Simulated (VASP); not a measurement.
# Settings for ZnSe: relaxation of the cell

ZnSe, P1 (no. 1), 2 atoms in the cell. PBE, relaxation of the cell; PAW potentials Se, Zn (PBE set). VASP 6.6.1.

Wanted: cell lengths a, b, c within 0.2 %; volume within 0.4 %.

The series start from Relaxations run in a row: 2; Cutoff ENCUT (eV): 400; Force threshold EDIFFG (eV/Å): -0.01; Relaxation method: conjugate gradient, POTIM 0.5; Precision mode: Accurate. Each series keeps the choices made before it, and each single choice may use up half of a tolerance. Times cover all steps of a run.

## Relaxations run in a row

| Relaxations run in a row | Cell lengths a, b, c, largest deviation against the largest value | Volume (Å³/atom) | Time (s) |
|---|---|---|---|
| 1 | 0.078 % | 23.6 | 38 |
| 2 | 0 % | 23.55 | 54 |
| 3 (reference) | 0 % | 23.55 | 54 |

Chosen: 2, the loosest value from which every tighter one stays within half of the tolerance.

## Cutoff ENCUT (eV)

| Cutoff ENCUT (eV) | Cell lengths a, b, c, largest deviation against the largest value | Volume (Å³/atom) | Time (s) |
|---|---|---|---|
| 250 | 1.6 % | 22.6 | 36 |
| 300 | 0.042 % | 23.61 | 25 |
| 350 | refused | refused | 39 |
| 400 | 0.14 % | 23.55 | 54 |
| 450 | 0.055 % | 23.6 | 57 |
| 500 | 0.0039 % | 23.64 | 71 |
| 550 (reference) | 0 % | 23.64 | 56 |

Chosen: 450.

VASP's message at the runs that stop: IBZKPT: not all point group operations associated with the symmetry operators of the crystalline lattice are members of the point group of the reciprocal lattice.

## Force threshold EDIFFG (eV/Å)

| Force threshold EDIFFG (eV/Å) | Cell lengths a, b, c, largest deviation against the largest value | Volume (Å³/atom) | Time (s) |
|---|---|---|---|
| -0.05 | 0.2 % | 23.64 | 45 |
| -0.02 | 0.2 % | 23.64 | 45 |
| -0.01 | 0.013 % | 23.6 | 57 |
| -0.005 | 0.023 % | 23.62 | 60 |
| -0.002 (reference) | 0 % | 23.61 | 84 |

Chosen: -0.01.

## Relaxation method

| Relaxation method | Cell lengths a, b, c, largest deviation against the largest value | Volume (Å³/atom) | Time (s) |
|---|---|---|---|
| conjugate gradient, POTIM 0.5 | 0 % | 23.6 | 57 |
| conjugate gradient, POTIM 0.2 | 0.034 % | 23.63 | 66 |
| conjugate gradient, POTIM 1.0 | 0.023 % | 23.62 | 60 |
| quasi-Newton, POTIM 0.5 | 0.053 % | 23.61 | 39 |
| quasi-Newton, POTIM 0.5, at least 5 electronic steps | 0.053 % | 23.61 | 40 |
| velocity quench, POTIM 0.1 | 0.023 % | 23.61 | 71 |

Chosen: quasi-Newton, POTIM 0.5, the fastest of those that stay within half of the tolerance.

## Precision mode

| Precision mode | Cell lengths a, b, c, largest deviation against the largest value | Volume (Å³/atom) | Time (s) |
|---|---|---|---|
| Accurate | 0 % | 23.61 | 39 |
| Normal | 0.0047 % | 23.61 | 22 |
| High | 0.016 % | 23.61 | 42 |

Chosen: Normal.

## All choices together

| Input | Cell lengths a, b, c, largest deviation against the largest value | Volume (Å³/atom) | Time (s) |
|---|---|---|---|
| EDIFF and PREC left to the program (naive) | 0.12 % | 23.58 | 33 |
| chosen settings | 0.097 % | 23.61 | 22 |
| reference settings throughout | 0 % | 23.65 | 85 |

The tolerance is met.

Values of the reference run: Cell lengths a, b, c: 4.06, 4.059, 4.059 Å.

## The input

INCAR.step1:
```
PREC = Normal ; ENCUT = 450
EDIFF = 1E-7 ; ISMEAR = 0
SIGMA = 0.05 ; LREAL = F
LASPH = T ; NELM = 100
ALGO = Normal ; LWAVE = F
LCHARG = F ; IBRION = 1
NSW = 60 ; ISIF = 3
EDIFFG = -0.01 ; POTIM = 0.5
KPAR = 4
```

INCAR.step3, as INCAR.step1 but for:
```
- IBRION = 1
- NSW = 60
- ISIF = 3
- EDIFFG = -0.01
- POTIM = 0.5
+ NSW = 0
+ ISIF = 2
```

KPOINTS:
```
k-points
0
Gamma
  6 6 6
```

POSCAR.step1:
```
ZnSe
1.0
   -0.0119280000      2.9385830000      2.9198320000
    2.8977810000      0.0094650000      2.8984390000
    2.8930130000      2.9124220000      0.0142330000
Se Zn
1 1
Direct
    0.7443510000      0.7549400000      0.7551370000
    0.0056490000     -0.0049400000     -0.0051370000
```

POSCAR.step3:
```
ZnSe
1.0
    0.0002345469      2.8679352253      2.8680295830
    2.8686982389     -0.0008488423      2.8689807302
    2.8686851115      2.8689303309     -0.0007872611
Se Zn
1 1
Direct
    0.7501576385      0.7498695422      0.7498671976
    0.9998423615      0.0001304578      0.0001328024
```

Commands (each step's output is kept before the next begins):
```
cat potpaw_PBE.64/Se/POTCAR potpaw_PBE.64/Zn/POTCAR > POTCAR
cp INCAR.step1 INCAR
cp POSCAR.step1 POSCAR
mpirun -np 4 vasp_std > vasp.out
cp CONTCAR POSCAR
mpirun -np 4 vasp_std > vasp.out
cp CONTCAR POSCAR
cp INCAR.step3 INCAR
cp POSCAR.step3 POSCAR
mpirun -np 4 vasp_std > vasp.out
```

The naive input happens to agree within the tolerance here, in 33 s.

Limits: the start was distorted on purpose (volume up by 6 %, random strain, atoms moved at random), so the space group given is the start's and not the crystal's.

The chosen input took VASP 6.6.1 22 s on 4 cores (Intel Xeon 6975P-C (Granite Rapids)), a shared host.

## An input that fails: cell relaxed at a low cutoff

It runs to its end, but against the unchanged starting input it is off by 1.5 % in the cell lengths a, b, c, 4.2 % in the volume.

Changes against the starting input:
```
(all steps)
- PREC = Accurate
- ENCUT = 400
+ PREC = Low
+ ENCUT = 250
(POSCAR.step3)
-   -0.0000225888      2.8678015515      2.8666663074
-    2.8651780228      0.0004178867      2.8660530147
-    2.8650926801      2.8671833988      0.0005659813
+   -0.0009067557      2.8330544211      2.8279790953
+    2.8234373952      0.0030811591      2.8238416780
+    2.8227757155      2.8283236675      0.0037950183
-    0.7499185153      0.7500618357      0.7500806838
-    0.0000814847      0.9999381643      0.9999193162
+    0.7494938405      0.7502181253      0.7503161878
+    0.0005061595      0.9997818747      0.9996838122
```
